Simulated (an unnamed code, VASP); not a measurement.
# GaAs in two plane-wave programs

One calculation is typed for both programs; each brings its own data sets and cutoff. How far apart do they land? The cell comes out of the VASP series on this material, whose earlier steps may have relaxed, scaled or displaced it; both programs get it as it stands.

Main program and level: unnamed code; plane waves, with VASP 6.6.1 beside it; relaxation of cell and atoms at LDA and zone-centre phonons at r2SCAN.

### 1. The starting structure

It takes space group F-43m (No. 216, cubic). The conventional cell has a = 5.609 Å, b = 5.609 Å, c = 5.609 Å, α = 90.00°, β = 90.00°, γ = 90.00°. Nearest to As lie 4 Ga at 2.43 Å. Ga has 4 As at 2.43 Å nearest. Farther neighbours are not listed.

Structure file:

```cif
data_structure
_symmetry_space_group_name_H-M 'F-43m'
_symmetry_Int_Tables_number 216
_cell_length_a 5.6094
_cell_length_b 5.6094
_cell_length_c 5.6094
_cell_angle_alpha 90.000
_cell_angle_beta 90.000
_cell_angle_gamma 90.000
_cell_volume 176.50
loop_
_atom_site_label
_atom_site_type_symbol
_atom_site_symmetry_multiplicity
_atom_site_Wyckoff_symbol
_atom_site_fract_x
_atom_site_fract_y
_atom_site_fract_z
_atom_site_occupancy
As1 As 4 c 0.25000 0.25000 0.25000 1
Ga1 Ga 4 a 0.00000 0.00000 0.00000 1
```

### 2. VASP: relaxation of cell and atoms, LDA

The relaxed volume is the usual yardstick between codes: its relative difference is about their pressure difference at one cell divided by the bulk modulus.

Lines of VASP's logs that name or quote its potential files are left out.

Input file INCAR:

```
SYSTEM = GaAs
PREC = Accurate
ENCUT = 450
EDIFF = 1E-07
NELM = 100
ISMEAR = 0
SIGMA = 0.03
LREAL = .FALSE.
ALGO = Normal
GGA = CA
NBANDS = 15
LORBIT = 11
LWAVE = .FALSE.
LCHARG = .FALSE.
KPAR = 8
IBRION = 2
NSW = 50
ISIF = 3
EDIFFG = -0.002
```

Input file POSCAR:

```
GaAs
1.0
    0.0000000000      2.8047129479      2.8047129479
    2.8047129479      0.0000000000      2.8047129479
    2.8047129479      2.8047129479      0.0000000000
As Ga
1 1
Direct
    0.7500000000      0.7500000000      0.7500000000
    0.0000000000      0.0000000000      0.0000000000
```

Input file KPOINTS:

```
Automatic mesh
0
Gamma
10 10 10
0 0 0
```

The projector-augmented-wave data sets are As and Ga_d (LDA family, release 64).

Launch:

```
$ mpirun -np 8 vasp_std
```

Numbers of over 12 decimals in the logs are rounded to 6 here.

Output:

```text
[banner, memory and clock lines left out]
running    8 mpi-ranks, on    1 nodes
 distrk:  each k-point on    1 cores,    8 groups
 distr:  one band on    1 cores,    1 groups

 POSCAR found type information on POSCAR AsGa
 POSCAR found :  2 types and       2 ions
|                                                                             |
|           W    W    AA    RRRRR   N    N  II  N    N   GGGG   !!!           |
|           W    W   A  A   R    R  NN   N  II  NN   N  G    G  !!!           |
|           W    W  A    A  R    R  N N  N  II  N N  N  G       !!!           |
|           W WW W  AAAAAA  RRRRR   N  N N  II  N  N N  G  GGG   !            |
|           WW  WW  A    A  R   R   N   NN  II  N   NN  G    G                |
|           W    W  A    A  R    R  N    N  II  N    N   GGGG   !!!           |
|                                                                             |
|     For optimal performance we recommend to set                             |
|       NCORE = 2 up to number-of-cores-per-socket                            |
|     NCORE specifies how many cores store one orbital (NPAR=cpu/NCORE).      |
|     This setting can greatly improve the performance of VASP for DFT.       |
|     The default, NCORE=1 might be grossly inefficient on modern             |
|     multi-core architectures or massively parallel machines. Do your        |
|     Unfortunately you need to use the default for GW and RPA                |
|     calculations (for HF NCORE is supported but not extensively tested      |
|     yet).                                                                   |
|                                                                             |

 LDA part: xc-table for (Slater(with rela. corr.)+CA(PZ))
 , standard interpolation
 POSCAR, INCAR and KPOINTS ok, starting setup
 FFT: planning ... GRIDC
 FFT: planning ... GRID_SOFT
 FFT: planning ... GRID
 WAVECAR not read
 entering main loop
       N       E                     dE             d eps       ncg     rms          rms(c)
DAV:   1     0.774864415894E+02    0.77486E+02   -0.85241E+03  1448   0.153E+03
DAV:   2    -0.386163867856E+01   -0.81348E+02   -0.77604E+02  1606   0.296E+02
DAV:   3    -0.978396475123E+01   -0.59223E+01   -0.58996E+01  1697   0.664E+01
DAV:   4    -0.987318746998E+01   -0.89223E-01   -0.89208E-01  1698   0.908E+00
DAV:   5    -0.987459774940E+01   -0.14103E-02   -0.14103E-02  1774   0.103E+00    0.306E+00
DAV:   6    -0.968637004455E+01    0.18823E+00   -0.22982E-01  2192   0.881E+00    0.180E+00
DAV:   7    -0.964396481357E+01    0.42405E-01   -0.66868E-02  1984   0.201E+00    0.525E-01
DAV:   8    -0.964077501912E+01    0.31898E-02   -0.90683E-03  1788   0.110E+00    0.108E-01
DAV:   9    -0.964074585583E+01    0.29163E-04   -0.71235E-04  1719   0.338E-01    0.423E-02
DAV:  10    -0.964075076157E+01   -0.49057E-05   -0.40507E-05  2234   0.683E-02    0.222E-02
DAV:  11    -0.964075556838E+01   -0.48068E-05   -0.65105E-06  1564   0.397E-02    0.240E-03
DAV:  12    -0.964075545949E+01    0.10888E-06   -0.45689E-07  1823   0.961E-03    0.190E-03
DAV:  13    -0.964075546044E+01   -0.95179E-09   -0.66751E-08  1139   0.215E-03
   1 F= -.96407555E+01 E0= -.96407555E+01  d E =-.964076E+01
[...]
2 F= -.96407558E+01 E0= -.96407558E+01  d E =-.313944E-06
[...]
3 F= -.96407559E+01 E0= -.96407559E+01  d E =-.436187E-06
 curvature:  -0.25 expect dE=-0.807E-06 dE for cont linesearch -0.807E-06
 ZBRENT: interpolating
 opt :   0.8018  next Energy=    -9.640756 (dE=-0.454E-06)
 bond charge predicted
       N       E                     dE             d eps       ncg     rms          rms(c)
DAV:   1    -0.964075736633E+01   -0.13908E-05   -0.17834E-05  1767   0.790E-02    0.697E-03
DAV:   2    -0.964075619248E+01    0.11739E-05   -0.19525E-06  1767   0.311E-02    0.315E-03
DAV:   3    -0.964075591018E+01    0.28229E-06   -0.28592E-07  1242   0.104E-02    0.715E-04
DAV:   4    -0.964075588425E+01    0.25932E-07   -0.33626E-08   789   0.233E-03
   4 F= -.96407559E+01 E0= -.96407559E+01  d E =-.423809E-06
 curvature:  -0.04 expect dE=-0.498E-07 dE for cont linesearch -0.498E-07
 trial: gam= 0.00000 g(F)=  0.476E-47 g(S)=  0.114E-05 ort =-0.128E-05 (trialstep = 0.960E+00)
 search vector abs. value=  0.114E-05
 reached required accuracy - stopping structural energy minimisation
```

OUTCAR, selected parts (step 2):

```text
ion  position               nearest neighbor table
   1  0.750  0.750  0.750-   2 2.43   2 2.43   2 2.43   2 2.43
   2  0.000  0.000  0.000-   1 2.43   1 2.43   1 2.43   1 2.43

  LATTYP: Found a face centered cubic cell.
 ALAT       =     5.6094258958

 Subroutine GETGRP returns: Found 24 space group operations
 (whereof 24 operations were pure point group operations)

The static configuration has the point symmetry T_d .

 Found     47 irreducible k-points:

   k-points           NKPTS =     47   k-points in BZ     NKDIM =     47   number of bands    NBANDS=     15

   dimension x,y,z NGX =    28 NGY =   28 NGZ =   28
   dimension x,y,z NGXF=    56 NGYF=   56 NGZF=   56

   ENCUT  =  450.0 eV  33.07 Ry    5.75 a.u.   6.86  6.86  6.86*2*pi/ulx,y,z

   NELECT =      18.0000    total number of electrons

 k-points in reciprocal lattice and weights: Automatic mesh
   0.00000000  0.00000000  0.00000000       0.001
   0.10000000  0.00000000  0.00000000       0.008
   0.20000000  0.00000000  0.00000000       0.008
   0.30000000  0.00000000  0.00000000       0.008
   0.40000000  0.00000000  0.00000000       0.008
   0.50000000  0.00000000  0.00000000       0.004
   0.10000000  0.10000000  0.00000000       0.006
   0.20000000  0.10000000  0.00000000       0.024
   0.30000000  0.10000000  0.00000000       0.024
[...]
-0.30000000  0.40000000  0.20000000       0.024
  -0.30000000  0.50000000  0.20000000       0.012

 average (electrostatic) potential at core
       1 -53.5789       2 -67.3236

 E-fermi :   4.2312

 k-point     1 :       0.0000    0.0000    0.0000
  band No.  band energies     occupation
    ...
      5     -10.8582      2.00000
      6      -8.9070      2.00000
      7       4.0308      2.00000
      8       4.0308      2.00000
      9       4.0308      2.00000
     10       4.5432      0.00000
     11       7.7106      0.00000
     12       7.7106      0.00000
     13       7.7106      0.00000
     14      11.4516      0.00000
    ...

 k-point     2 :       0.1000    0.0000    0.0000
  band No.  band energies     occupation
    ...
      5     -10.8584      2.00000
      6      -8.7856      2.00000
      7       2.4826      2.00000
      8       3.8642      2.00000
      9       3.8642      2.00000
     10       5.5062      0.00000
     11       7.9545      0.00000
     12       7.9545      0.00000
     13       7.9686      0.00000
     14      12.1267      0.00000
    ...

 k-point     3 :       0.2000    0.0000    0.0000
  band No.  band energies     occupation
    ...
      5     -10.8583      2.00000
      6      -8.4365      2.00000
      7       0.6536      2.00000
      8       3.5075      2.00000
      9       3.5075      2.00000
     10       5.5737      0.00000
     11       8.4258      0.00000
     12       8.4258      0.00000
     13       9.1702      0.00000
     14      12.9668      0.00000
    ...

  Total        0.0039720      0.0039720      0.0039720      0.0000000      0.0000000      0.0000000
  in kB        0.1442554      0.1442554      0.1442554      0.0000000      0.0000000      0.0000000
  external PRESSURE =       0.1442554 kB  Pullay stress =       0.0000000 kB

  energy-cutoff  :      450.00
  volume of cell :       44.11
      direct lattice vectors                 reciprocal lattice vectors
     0.000000000  2.804472131  2.804472131    -0.178286671  0.178286671  0.178286671
     2.804472131 -0.000000000  2.804472131     0.178286671 -0.178286671  0.178286671
     2.804472131  2.804472131 -0.000000000     0.178286671  0.178286671 -0.178286671

 POSITION                                       TOTAL-FORCE (eV/Angst)
 -----------------------------------------------------------------------------------
      4.20671      4.20671      4.20671        -0.000000      0.000000     -0.000000
      0.00000      0.00000      0.00000         0.000000     -0.000000      0.000000
 -----------------------------------------------------------------------------------
    total drift:                               -0.000001     -0.000001     -0.000001

  FREE ENERGIE OF THE ION-ELECTRON SYSTEM (eV)
  ---------------------------------------------------
  free  energy   TOTEN  =        -9.6407558843 eV

  energy  without entropy=       -9.6407558843  energy(sigma->0) =       -9.64075588

 reached required accuracy - stopping structural energy minimisation

 total charge
# of ion       s       p       d       tot
------------------------------------------
    1        1.216   1.611   0.033   2.860
    2        0.895   0.830   9.998  11.722
--------------------------------------------------
tot          2.111   2.441  10.030  14.582

[... 3 further parts left out ...]
```

CONTCAR:

```
GaAs
   1.00000000000000
     0.0000000000000000    2.8044721309996210    2.8044721309996210
     2.8044721309996210   -0.0000000000000000    2.8044721309996210
     2.8044721309996210    2.8044721309996210   -0.0000000000000000
  As              Ga
     1     1
Direct
     0.7500000000000000    0.7500000000000000    0.7500000000000000
     0.0000000000000000    0.0000000000000000    0.0000000000000000
```

### 3. The unnamed code: relaxation of cell and atoms, LDA

The unnamed code runs on its default PAW (the set named soft_2) files.

The same cell, functional (in two slightly different forms), mesh and smearing now go to the unnamed code, which takes its cutoff from its data sets.

Input file input.yaml:

```yaml
crystal:
  lattice:
    - [0.0, 2.8047129479, 2.8047129479]
    - [2.8047129479, 0.0, 2.8047129479]
    - [2.8047129479, 2.8047129479, 0.0]
  atoms:
    - { symbol: As, position: [0.75, 0.75, 0.75] }
    - { symbol: Ga, position: [0.0, 0.0, 0.0] }
hamiltonian:
  xc: lda
  pseudopotentials: { kind: paw }
kpoints:
  mp_grid: { grid: [10, 10, 10] }
scf:
  occupations: { method: gaussian, width: 0.03 }
relax:
  f_tol: 0.01
  max_steps: 60
  cell: { stress_tol: 0.05 }
output:
  forces: true
  stress: true
```

Launch:

```
$ dft run input.yaml --threads 4 --pin off --max-ram 9216MiB --backend cpu --events-out ev --progress --plain --runs-dir out
```

Output:

```text
Engine: dft, aarch64-unknown-linux-gnu
Pseudopotentials: kind: paw
Pseudopotential: As, paw, valence charge 15, recommended cutoff 420 eV (normal), As.paw
Pseudopotential: Ga, paw, valence charge 13, recommended cutoff 420 eV (normal), Ga.paw
Functional definition: SPW92
  exchange = slater_x
  correlation = pw_c
Crystal: 2 atoms, lattice volume = 44.126 Å³
Basis set: ecut = 420 eV, 869 PW (Γ)
Bands: 18, of which v1, the nominal top of the filled ones, is band 14 counted from 1 (13 counted from 0)
Symmetry: 24 space group operations
Space group: F-43m (ITA 216), of the structure as read, at distance tolerance 3.5e-5 Å
k-points: 47 of 1000 (time reversal used)
Non-local potential: As, projectors of the file, l = 0: 2, l = 1: 2, l = 2: 3, l = 3: 1
Non-local potential: Ga, projectors of the file, l = 0: 2, l = 1: 2, l = 2: 3, l = 3: 1
PAW form: soft (Blöchl's): semilocal exchange-correlation on the pseudo side does not see the compensation charge
PAW frozen core: As, regenerated for the run's functional, and the local potential with it (the file was generated under x = pbe(κ = 0.804, μ = 0.219515), c = pbe(β = 0.066725))
PAW frozen core: Ga, regenerated for the run's functional, and the local potential with it (the file was generated under x = pbe(κ = 0.804, μ = 0.219515), c = pbe(β = 0.066725))
PAW one-centre angular grid: As, 590 points (default); XC on 64 Gauss nodes
PAW one-centre angular grid: Ga, 590 points (default); XC on 64 Gauss nodes
Initial density: superposition of atomic densities (neutral atoms: chi_scale 0, normalization atom), corrected by the library's trained network
Initial wavefunctions: pseudopotential atomic-orbital guess
Functional: x = slater, c = lda
SCF iter   1: F=—  HF=-8481.299473 eV  |F-HF|=—  |Δ(HF+E_count)|=         —  Δρ=5.17e-3  dr2=7.66e-3  ethr=1.77e-3  ⟨swp⟩=6.0  Hψ=4009  notcnv=0
preconditioner: auto → none  [insulator: Δε(μ)=0.435 eV  Ē_g=15.581 eV  σ=0.030 eV  W_gap=1.00  n_scr=14 (ndim 8)  ℏωp=23.7 eV  f_vac=0.080  D(μ)=0.00/eV (n_scr^D=0)  ε∞_Penn≈3.3]
SCF iter   2: F=—  HF=-8481.296571 eV  |F-HF|=—  |Δ(HF+E_count)|=   2.90e-3  Δρ=2.55e-3  dr2=1.07e-3  ethr=2.73e-5  ⟨swp⟩=2.5  Hψ=1812  notcnv=0
SCF iter   3: F=—  HF=-8481.296503 eV  |F-HF|=—  |Δ(HF+E_count)|=   6.83e-5  Δρ=7.07e-4  dr2=1.90e-4  ethr=3.83e-6  ⟨swp⟩=2.0  Hψ=1251  notcnv=0
SCF iter   4: F=—  HF=-8481.296421 eV  |F-HF|=—  |Δ(HF+E_count)|=   8.11e-5  Δρ=2.65e-4  dr2=1.33e-5  ethr=6.79e-7  ⟨swp⟩=2.0  Hψ=1267  notcnv=0
SCF iter   5: F=—  HF=-8481.296414 eV  |F-HF|=—  |Δ(HF+E_count)|=   7.27e-6  Δρ=1.51e-5  dr2=9.47e-8  ethr=4.74e-8  ⟨swp⟩=2.0  Hψ=1085  notcnv=0
SCF iter   6: F=-8481.296414 eV  HF=-8481.296414 eV  |F-HF|=2.91e-9  |Δ(HF+E_count)|=   7.07e-9  Δρ=4.15e-6  dr2=3.91e-9  ethr=3.38e-10  ⟨swp⟩=2.8  Hψ=3153  notcnv=0
SCF 1 converged in 6 iterations: F = -8481.296414 eV  dr2 = 3.91e-9
  greatest PAW one-centre occupation: 0.999 electrons in one spin orbital (limit 2), on the As atom at site 0 (counted from 0), in its partial waves of l = 2
relax step   1: F+E_penalty+E_count = -8481.29641421 eV  Δ(F+E_penalty+E_count) = +0.000e0 eV  max|allowed force component| = 1.492e-16 eV/Å  Δτ_max = 0.0000 Å  P = -0.254 GPa  Ω = 44.126 Å³  (6 SCF iters, dr2 threshold 1.00e-7 eV, accepted)
[...]
relax step   2: F+E_penalty+E_count = -8481.29655306 eV  Δ(F+E_penalty+E_count) = -1.388e-4 eV  max|allowed force component| = 2.447e-17 eV/Å  Δτ_max = 0.0000 Å  P = -0.051 GPa  Ω = 44.004 Å³  energy of the carried Pulay correction = +2.318e-5 eV  (3 SCF iters, dr2 threshold 1.61e-7 eV, accepted)
[...]
relax step   3: F+E_penalty+E_count = -8481.29656354 eV  Δ(F+E_penalty+E_count) = -1.048e-5 eV  max|allowed force component| = 3.643e-17 eV/Å  Δτ_max = 0.0000 Å  P = +0.001 GPa  Ω = 43.974 Å³  energy of the carried Pulay correction = +2.894e-5 eV  (4 SCF iters, dr2 threshold 6.39e-9 eV, accepted)
[...]
relax step   4: F+E_penalty+E_count = -8481.29653700 eV  Δ(F+E_penalty+E_count) = +2.654e-5 eV  max|allowed force component| = 3.354e-17 eV/Å  Δτ_max = 0.0000 Å  P = +0.001 GPa  Ω = 43.974 Å³  stress off target by 6.64e-4 GPa  SCF on the basis re-selected at this cell (its energy is not comparable with the rows above)  (4 SCF iters)
basis re-selected at this cell: Δ(F+E_penalty+E_count) = +2.654e-5 eV, ΔP = -0.000 GPa vs the last step (what re-selecting the basis moved, of the pressure what is left beyond the Pulay correction that the steps carried, after the strain that the cell walked since its last selection, with what the two solves' SCF thresholds leave and, on support functions, any second-order correction that the steps lacked; it is no m [...]
SCF converged after 4 iterations
Free energy (F): -8481.296537 eV
Harris-Foulkes:  -8481.296537 eV  (|F-HF|=5.46e-12)
Internal energy: -8481.296537 eV  (E = F + TS)
E sigma→0 (E₀):  -8481.296537 eV
Fermi energy:    8.486271 eV
--- Per-component energies (eV) ---
  E_band       = -314.954051
  E_kinetic    = 220.946343
  E_local      = -3887.448571  (includes V_loc(G=0)·N_el)
  E_nonlocal   = -238.583290
  E_hartree    = 1958.114204
  E_xc         = -148.328116
  E_vxc        = -138.914875  (∫ρ·V_xc dr)
  E_paw        = -3666.644017  (= ΣΔE_a)
  E_vpaw       = -187.182069  (= ΣTr[D̂ρ^β])
  E_aug_tail   = -0.000107  (compensation charges beyond the density's cutoff)
  E_ewald      = -2723.156692
  E_core_change = 3.803710  (= ΣΔE_core)
  E_smearing   = -0.000000  (= −TS)
  E_closure    = -0.000000  (closes the sum)
  Σ components = -8481.296537   (vs F -8481.296537, Δ=0.00e0)
--- Forces (eV/Å), atoms counted from 1 ---
  atom   1  As     0.00000000     0.00000000    -0.00000000
  atom   2  Ga    -0.00000000     0.00000000     0.00000000
  max |Σ_I F_I| component: 5.78e-17 eV/Å
--- Stress (GPa, compression-positive) ---
        0.000664       0.000000       0.000000
        0.000000       0.000664       0.000000
        0.000000       0.000000       0.000664
  P = ⅓ Tr σ = 0.0007 GPa (0.007 kbar)
--- Relaxed structure (3 steps of the walk, 3 accepted, 1 SCFs on fresh bases) ---
  F+E_penalty+E_count = -8481.29653700 eV   max|allowed force component| = 3.354e-17 eV/Å   (the final SCF, on the basis selected at the relaxed cell)
  cell:  # Å, volume = 43.9742 Å³
    - [0, 2.801491, 2.801491]
    - [2.801491, 0, 2.801491]
    - [2.801491, 2.801491, 0]
  atoms:
    - { symbol: As, position: [0.75, 0.75, 0.75] }
    - { symbol: Ga, position: [0, 0, 0] }
```

It took 3.5 s on 4 threads of Arm Neoverse V1, shared host; peak memory 0.37 GiB; 12 s of CPU time.

### 4. Side by side

Known differences besides the PAW data sets themselves: the two LDA forms differ slightly; both relaxations stop at a tolerance, which leaves soft axes loose, and VASP keeps its plane-wave basis; the data sets hold 28 valence electrons in the unnamed code (default PAW (the set named soft_2) files) and 18 in VASP; the cutoff is 420 eV in the unnamed code and 450 eV in VASP; the unnamed code makes its cores anew for this functional, VASP keeps those of its LDA data sets; the unnamed code adds a Pulay correction to the stress that steers its cell, VASP none. Total energies have different zeros and are not compared.

Compared:

```
                                         quantity  unnamed  VASP  difference
                                      volume (Å³)   43.97  44.11     -0.32 %
edge a after relaxation, in the typed setting (Å)   3.962  3.966     -0.11 %
```

The walks stopped with 0.00 GPa left in the unnamed code and 0.01 GPa in VASP; each walk ends within a tolerance, so the volume difference is uncertain by about these residues over the bulk modulus, most in soft cells.

(Continued in part 2 of 2.)

[Lines on the potential files, build, host, timing and source positions are cut from VASP's logs without a mark.]

[Logs are printed without paths, hosts, clocks, repeated set-up lines and the standing remarks that a program may print on its own settings, such as how far it seeks lower states.]

[Hosts, paths, dates, database ids (printed as entryN), source tags and the programs' standing remarks are cut or masked in the printed files.]
